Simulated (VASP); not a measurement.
# Tl3GaF6 (Fm-3m) in VASP: single point with PBEsol+D3(BJ)

Aim: the single point of Tl3GaF6 with PBEsol+D3(BJ).

Program: VASP 6.6.1. These are calculated values, not measurements. Logs are shortened: lines on timing, memory, paths and dates and some standing lists are left out, and cuts for length are marked.

## (1) The cell of the first run

Symmetry: Fm-3m, No. 225, cubic system. The conventional cell has a = 8.979 Å, b = 8.979 Å, c = 8.979 Å, α = 90.00°, β = 90.00°, γ = 90.00°. Tl (site symmetry -43m) has 12 F at 3.19 Å and 4 Tl at 3.89 Å and 4 Ga at 3.89 Å within 4.2 Å. Tl (site symmetry m-3m) has 6 F at 2.59 Å within 3.4 Å. Ga (site symmetry m-3m) has 6 F at 1.90 Å within 2.5 Å. Within 2.7 Å of F (site symmetry 4mm) lie 1 Ga at 1.90 Å and 1 Tl at 2.59 Å and 4 F at 2.69 Å.

## (2) Single point, PBEsol+D3(BJ)

INCAR reads:

```
PREC     = Accurate       # precision mode
ENCUT    = 600            # plane-wave cutoff, eV
EDIFF    = 1E-6           # SCF threshold, eV
ISMEAR   = -1             # smearing method
SIGMA    = 0.02           # smearing width, eV
LREAL    = False          # projectors in reciprocal space
LASPH    = True           # aspherical terms in the spheres
NELM     = 120            # most SCF steps
ALGO     = Normal         # electronic algorithm
ISIF     = 2              # what is computed and relaxed
LWAVE    = False          # write WAVECAR
LCHARG   = False          # write CHGCAR
GGA      = PS             # functional
IVDW     = 12             # dispersion correction
NBANDS   = 58             # bands
GGA_COMPAT= False
```

KPOINTS reads:

```
Automatic mesh
0
Gamma
  4 4 4
```

POSCAR reads:

```
Tl3GaF6
1.0
    0.0000000000      4.4897425000      4.4897425000
    4.4897425000      0.0000000000      4.4897425000
    4.4897425000      4.4897425000      0.0000000000
Tl Ga F
3 1 6
Direct
    0.2500000000      0.2500000000      0.2500000000
    0.7500000000      0.7500000000      0.7500000000
    0.5000000000      0.5000000000      0.5000000000
    0.0000000000      0.0000000000      0.0000000000
    0.7884990000      0.2115010000      0.2115010000
    0.2115010000      0.2115010000      0.7884990000
    0.7884990000      0.7884990000      0.2115010000
    0.2115010000      0.7884990000      0.2115010000
    0.7884990000      0.2115010000      0.7884990000
    0.2115010000      0.7884990000      0.7884990000
```

Potentials or basis: VASP PAW PBE potentials, release 64 (Tl_d, Ga_d, F).

The run is started by

```sh
> cat potpaw_PBE.64/Tl_d/POTCAR potpaw_PBE.64/Ga_d/POTCAR potpaw_PBE.64/F/POTCAR > POTCAR
> mpirun -np 1 vasp_std > vasp.out
```

OUTCAR:

```text
PREC = Accurate
   ENCUT = 600
   EDIFF = 1E-6
   ISMEAR = -1
   LREAL = False
   LASPH = True
   NELM = 120
   ISIF = 2
   GGA = PS
   IVDW = 12
 IVDW          = 12

 ion  position               nearest neighbor table
   1  0.250  0.250  0.250-   3 3.89   3 3.89   3 3.89   3 3.89
   2  0.750  0.750  0.750-   3 3.89   3 3.89   3 3.89   3 3.89
   3  0.500  0.500  0.500-   5 2.59   6 2.59   7 2.59   8 2.59   9 2.59  10 2.59   1 3.89   1 3.89
                             1 3.89   2 3.89   1 3.89   2 3.89   2 3.89   2 3.89
   4  0.000  0.000  0.000-   5 1.90   6 1.90   7 1.90   8 1.90   9 1.90  10 1.90
   5  0.788  0.212  0.212-   4 1.90   3 2.59
   6  0.212  0.212  0.788-   4 1.90   3 2.59
   7  0.788  0.788  0.212-   4 1.90   3 2.59
   8  0.212  0.788  0.212-   4 1.90   3 2.59
   9  0.788  0.212  0.788-   4 1.90   3 2.59
  10  0.212  0.788  0.788-   4 1.90   3 2.59

  LATTYP: Found a face centered cubic cell.
 ALAT       =     8.9794850000

  Lattice vectors:

 A1 = (   0.0000000000,   4.4897425000,   4.4897425000)
 A2 = (   4.4897425000,   0.0000000000,   4.4897425000)
 A3 = (   4.4897425000,   4.4897425000,   0.0000000000)

Analysis of symmetry for initial positions (statically):
=====================================================================
 Subroutine PRICEL returns:
 Original cell was already a primitive cell.

 Routine SETGRP: Setting up the symmetry group for a
 face centered cubic supercell.

 Subroutine GETGRP returns: Found 48 space group operations
 (whereof 48 operations were pure point group operations)
 out of a pool of 48 trial point group operations.

The static configuration has the point symmetry O_h .

Analysis of symmetry for dynamics (positions and initial velocities):
=====================================================================
 Subroutine PRICEL returns:
 Original cell was already a primitive cell.

 Routine SETGRP: Setting up the symmetry group for a
 face centered cubic supercell.

 Subroutine GETGRP returns: Found 48 space group operations
 (whereof 48 operations were pure point group operations)
 out of a pool of 48 trial point group operations.

The dynamic configuration has the point symmetry O_h .

 Subroutine INISYM returns: Found 48 space group operations
 (whereof 48 operations are pure point group operations),
 and found     1 'primitive' translations

----------------------------------------------------------------------------------------

                                     Primitive cell

  volume of cell :     181.0066

  direct lattice vectors                    reciprocal lattice vectors
     0.000000000  4.489742500  4.489742500    -0.111364961  0.111364961  0.111364961
     4.489742500  0.000000000  4.489742500     0.111364961 -0.111364961  0.111364961
     4.489742500  4.489742500  0.000000000     0.111364961  0.111364961 -0.111364961

  length of vectors
     6.349454735  6.349454735  6.349454735     0.192889771  0.192889771  0.192889771

  position of ions in fractional coordinates (direct lattice)
     0.250000000  0.250000000  0.250000000
     0.750000000  0.750000000  0.750000000
     0.500000000  0.500000000  0.500000000
     0.000000000  0.000000000  0.000000000
     0.788499000  0.211501000  0.211501000
     0.211501000  0.211501000  0.788499000
     0.788499000  0.788499000  0.211501000
     0.211501000  0.788499000  0.211501000
     0.788499000  0.211501000  0.788499000
     0.211501000  0.788499000  0.788499000

  ion indices of the primitive-cell ions
   primitive index   ion index
                 1           1
                 2           2
                 3           3
                 4           4
                 5           5
                 6           6
                 7           7
                 8           8
                 9           9
                10          10

----------------------------------------------------------------------------------------

 KPOINTS: Automatic mesh

Automatic generation of k-mesh.
 Grid dimensions read from file:
 generate k-points for:    4    4    4

 Generating k-lattice:

  Cartesian coordinates                     Fractional coordinates (reciprocal lattice)
    -0.027841240  0.027841240  0.027841240     0.250000000  0.000000000  0.000000000
     0.027841240 -0.027841240  0.027841240     0.000000000  0.250000000  0.000000000
     0.027841240  0.027841240 -0.027841240     0.000000000  0.000000000  0.250000000

  Length of vectors
     0.048222443  0.048222443  0.048222443

  Shift w.r.t. Gamma in fractional coordinates (k-lattice)
     0.000000000  0.000000000  0.000000000

 Subroutine IBZKPT returns following result:
 ===========================================

 Found      8 irreducible k-points:

 Following reciprocal coordinates:
            Coordinates               Weight
  0.000000  0.000000  0.000000      1.000000
  0.250000  0.000000  0.000000      8.000000
  0.500000  0.000000  0.000000      4.000000
  0.250000  0.250000  0.000000      6.000000
  0.500000  0.250000  0.000000     24.000000
 -0.250000  0.250000  0.000000     12.000000
  0.500000  0.500000  0.000000      3.000000
 -0.250000  0.500000  0.250000      6.000000
   k-points           NKPTS =      8   k-points in BZ     NKDIM =      8   number of bands    NBANDS=     58
   number of dos      NEDOS =    301   number of ions     NIONS =     10
   total plane-waves  NPLWV = 157464
   dimension x,y,z NGX =    54 NGY =   54 NGZ =   54
   dimension x,y,z NGXF=   108 NGYF=  108 NGZF=  108
   ions per type =               3   1   6
   NGX,Y,Z   is equivalent  to a cutoff of  14.14, 14.14, 14.14 a.u.
   NGXF,Y,Z  is equivalent  to a cutoff of  28.28, 28.28, 28.28 a.u.
 SYSTEM =  unknown system
   PREC   = accura    normal or accurate (medium, high low for compatibility)
   ISTART =      0    job   : 0-new  1-cont  2-samecut
   ICHARG =      2    charge: 1-file 2-atom 10-const
   ISPIN  =      1    spin polarized calculation?
   LNONCOLLINEAR =      F non collinear calculations
   LSORBIT =      F    spin-orbit coupling
   LASPH  =      T    aspherical Exc in radial PAW
   ENCUT  =  600.0 eV  44.10 Ry    6.64 a.u.  12.68 12.68 12.68*2*pi/ulx,y,z
   NELM   =    120;   NELMIN=  2; NELMDL= -5     # of ELM steps
   EDIFF  = 0.1E-05   stopping-criterion for ELM
   LREAL  =      F    real-space projection
   EDIFFG = 0.1E-04   stopping-criterion for IOM
   NSW    =      0    number of steps for IOM
   IBRION =     -1    ionic relax: 0-MD 1-quasi-New 2-CG
   NFREE  =      0    steps in history (QN), initial steepest desc. (CG)
   ISIF   =      2    stress and relaxation
   ISYM   =      2    0-nonsym 1-usesym 2-fastsym
   POTIM  = 0.5000    time-step for ionic-motion
   TEBEG  =    0.0;   TEEND  =   0.0 temperature during run
   PSTRESS=    0.0 pullay stress
   NELECT =      94.0000    total number of electrons
   NUPDOWN=      -1.0000    fix difference up-down
   EMIN   =  10.00;   EMAX   =-10.00  energy-range for DOS
   EFERMI =   0.00;   METHOD = LEGACY
   ISMEAR =    -1;   SIGMA  =   0.02  broadening in eV -4-tet -1-fermi 0-gaus
   EFERMI_NEDOS =   21; number of points for ismear=-14 and -15
   IALGO  =     38    algorithm
   IMIX   =      4    mixing-type and parameters
     AMIX     =   0.40;   BMIX     =  1.00
     AMIX_MAG =   1.60;   BMIX_MAG =  1.00
  volume/ion in A,a.u.               =      18.10       122.15
  Fermi-wavevector in a.u.,A,eV,Ry     =   1.315889  2.486670 23.559367  1.731565
  Thomas-Fermi vector in A             =   2.446040
   LORBIT       =      0    0 simple, 1 ext, 2 COOP (PROOUT), +10 PAW based schemes
   GGA     = PS    functional components
   LHFCALC =     F    Hartree Fock is set to
   AEXX    =    0.0000 exact exchange contribution
   IVDW    =    12    specifies the selected vdW correction
   LEPSILON=     F    determine dielectric tensor
   LRPA    =     F    only Hartree local field effects (RPA)
 non-spin polarized calculation
  energy-cutoff  :      600.00
  volume of cell :      181.01
 maximum number of plane-waves:      6065
 NGX is ok and might be reduce to    54
   NGX = 25   NGY = 25   NGZ = 25

 number of electron      93.9999996 magnetization

 Free energy of the ion-electron system (eV)
  ---------------------------------------------------
  ext. energy  EPLUGINS =         0.00000000
  ---------------------------------------------------
  free energy    TOTEN  =       -43.85367814 eV

  energy without entropy =      -43.85367814  energy(sigma->0) =      -43.85367814

 E-fermi :   1.9702     XC(G=0):  -9.5743

 val. band max:        1.4522783664   @ k =   0.5000   0.5000   0.0000
 cond. band min:       4.5708268419   @ k =  -0.2500   0.5000   0.2500
 fundamental gap:      3.1185484755
 Fermi energy:         1.9702212805

 k-point     1 :       0.0000    0.0000    0.0000
  band No.  band energies     occupation
      1     -20.5085      2.00000
      2     -19.9206      2.00000
      3     -19.9206      2.00000
      4     -19.9206      2.00000
      5     -19.8307      2.00000
      6     -19.8307      2.00000
[... 50 lines left out ...]
     57       9.0030      0.00000
     58      11.2466      0.00000

 k-point     2 :       0.2500    0.0000    0.0000
  band No.  band energies     occupation
      1     -20.4929      2.00000
      2     -19.9379      2.00000
      3     -19.9191      2.00000
      4     -19.9191      2.00000
      5     -19.8321      2.00000
      6     -19.8321      2.00000
[... 50 lines left out ...]
     57       9.8818      0.00000
     58      12.2442      0.00000

 k-point     3 :       0.5000    0.0000    0.0000
  band No.  band energies     occupation
      1     -20.4763      2.00000
      2     -19.9563      2.00000
      3     -19.9176      2.00000
      4     -19.9176      2.00000
      5     -19.8334      2.00000
      6     -19.8334      2.00000
[... 50 lines left out ...]
     57      10.0224      0.00000
     58      12.4929      0.00000

 k-point     4 :       0.2500    0.2500    0.0000
  band No.  band energies     occupation
      1     -20.4896      2.00000
      2     -19.9315      2.00000
      3     -19.9214      2.00000
      4     -19.9214      2.00000
      5     -19.8398      2.00000
      6     -19.8295      2.00000
[... 50 lines left out ...]
     57       9.7807      0.00000
     58      11.6125      0.00000

 k-point     5 :       0.5000    0.2500    0.0000
  band No.  band energies     occupation
      1     -20.4751      2.00000
      2     -19.9423      2.00000
      3     -19.9214      2.00000
      4     -19.9200      2.00000
      5     -19.8447      2.00000
      6     -19.8308      2.00000
[... 50 lines left out ...]
     57       9.6278      0.00000
     58      12.5733      0.00000

 k-point     6 :      -0.2500    0.2500    0.0000
  band No.  band energies     occupation
      1     -20.4786      2.00000
      2     -19.9450      2.00000
      3     -19.9230      2.00000
      4     -19.9177      2.00000
      5     -19.8367      2.00000
      6     -19.8334      2.00000
[... 50 lines left out ...]
     57       9.7425      0.00000
     58      12.3038      0.00000

 k-point     7 :       0.5000    0.5000    0.0000
  band No.  band energies     occupation
      1     -20.4740      2.00000
      2     -19.9266      2.00000
      3     -19.9223      2.00000
      4     -19.9223      2.00000
      5     -19.8606      2.00000
      6     -19.8283      2.00000
[... 50 lines left out ...]
     57       9.6208      0.00000
     58      12.0654      0.00000

 k-point     8 :      -0.2500    0.5000    0.2500
  band No.  band energies     occupation
      1     -20.4717      2.00000
      2     -19.9337      2.00000
      3     -19.9244      2.00000
      4     -19.9244      2.00000
      5     -19.8488      2.00000
      6     -19.8313      2.00000
[... 50 lines left out ...]
     57       9.3993      0.00000
     58      12.7384      0.00000

------------------------ aborting loop because EDIFF is reached ----------------------------------------

 Edisp (eV)   -1.50404

 E8    (eV) :    -1.0175

  FORCE on cell =-STRESS in cart. coord.  units (eV):
  Direction    XX          YY          ZZ          XY          YZ          ZX
  --------------------------------------------------------------------------------------
  -------------------------------------------------------------------------------------
  Total       1.18460     1.18460     1.18460    -0.00000    -0.00000     0.00000
  in kB      10.48548    10.48548    10.48548    -0.00000    -0.00000     0.00000
  external pressure =       10.49 kB  Pullay stress =        0.00 kB

 VOLUME and BASIS-vectors are now :
 -----------------------------------------------------------------------------
  energy-cutoff  :      600.00
  volume of cell :      181.01
      direct lattice vectors                 reciprocal lattice vectors
     0.000000000  4.489742500  4.489742500    -0.111364961  0.111364961  0.111364961
     4.489742500  0.000000000  4.489742500     0.111364961 -0.111364961  0.111364961
     4.489742500  4.489742500  0.000000000     0.111364961  0.111364961 -0.111364961

 POSITION                                       TOTAL-FORCE (eV/Angst)
 -----------------------------------------------------------------------------------
      2.24487      2.24487      2.24487        -0.000000     -0.000000     -0.000000
      6.73461      6.73461      6.73461         0.000000      0.000000     -0.000000
      4.48974      4.48974      4.48974        -0.000000      0.000000     -0.000000
      0.00000      0.00000      0.00000        -0.000000     -0.000000     -0.000000
      1.89917      4.48974      4.48974         0.121470      0.000000     -0.000000
      4.48974      4.48974      1.89917         0.000000      0.000000      0.121470
      4.48974      4.48974      7.08031         0.000000      0.000000     -0.121470
      4.48974      1.89917      4.48974         0.000000      0.121470     -0.000000
      4.48974      7.08031      4.48974         0.000000     -0.121470     -0.000000
      7.08031      4.48974      4.48974        -0.121470      0.000000     -0.000000
 -----------------------------------------------------------------------------------
    total drift:                                0.000000      0.000000      0.000000

  FREE ENERGIE OF THE ION-ELECTRON SYSTEM (eV)
  ---------------------------------------------------
  free  energy   TOTEN  =       -45.3577134723 eV

  energy  without entropy=      -45.3577134723  energy(sigma->0) =      -45.35771347
```

It took 2.6 min on 1 thread of Intel Xeon Platinum 8375C at 2.90GHz (Ice Lake), shared host; peak memory 0.41 GiB.

What came out:

```
Free energy                : -45.3577 eV
Pressure                   : 1.0 GPa
Largest force              : 0.121 eV/Å
Band gap on the k mesh     : 3.12 eV (least direct gap 3.13 eV)
Dispersion energy per atom : -0.150 eV
```

Forces on the atoms (eV/Å):
```
Tl   0.000  0.000  0.000
Tl   0.000  0.000  0.000
Tl   0.000  0.000  0.000
Ga   0.000  0.000  0.000
F    0.121  0.000  0.000
F    0.000  0.000  0.121
F    0.000  0.000 -0.121
F    0.000  0.121  0.000
F    0.000 -0.121  0.000
F   -0.121  0.000  0.000
```

Levels at points of the mesh, in eV from the valence-band top:
```csv
k point,band 43,band 44,band 45,band 46,band 47,band 48,band 49,band 50,band 51,band 52
"(0.00, 0.00, 0.00)",-2.19,-1.89,-1.89,-1.89,-1.13,4.97,4.97,4.97,5.17,5.17
"(0.50, 0.00, 0.00)",-1.98,-1.97,-1.96,-1.67,-0.46,3.78,4.57,4.57,5.11,5.23
"(0.50, 0.50, 0.00)",-2.05,-1.88,-1.70,-1.41,0.00,3.71,3.71,3.83,6.02,6.18
```

Caveat: three body term missing; the PAW data sets were made with another functional, which shifts forces and pressure a little; spin-orbit coupling is left out, which moves the levels of the heavy elements.
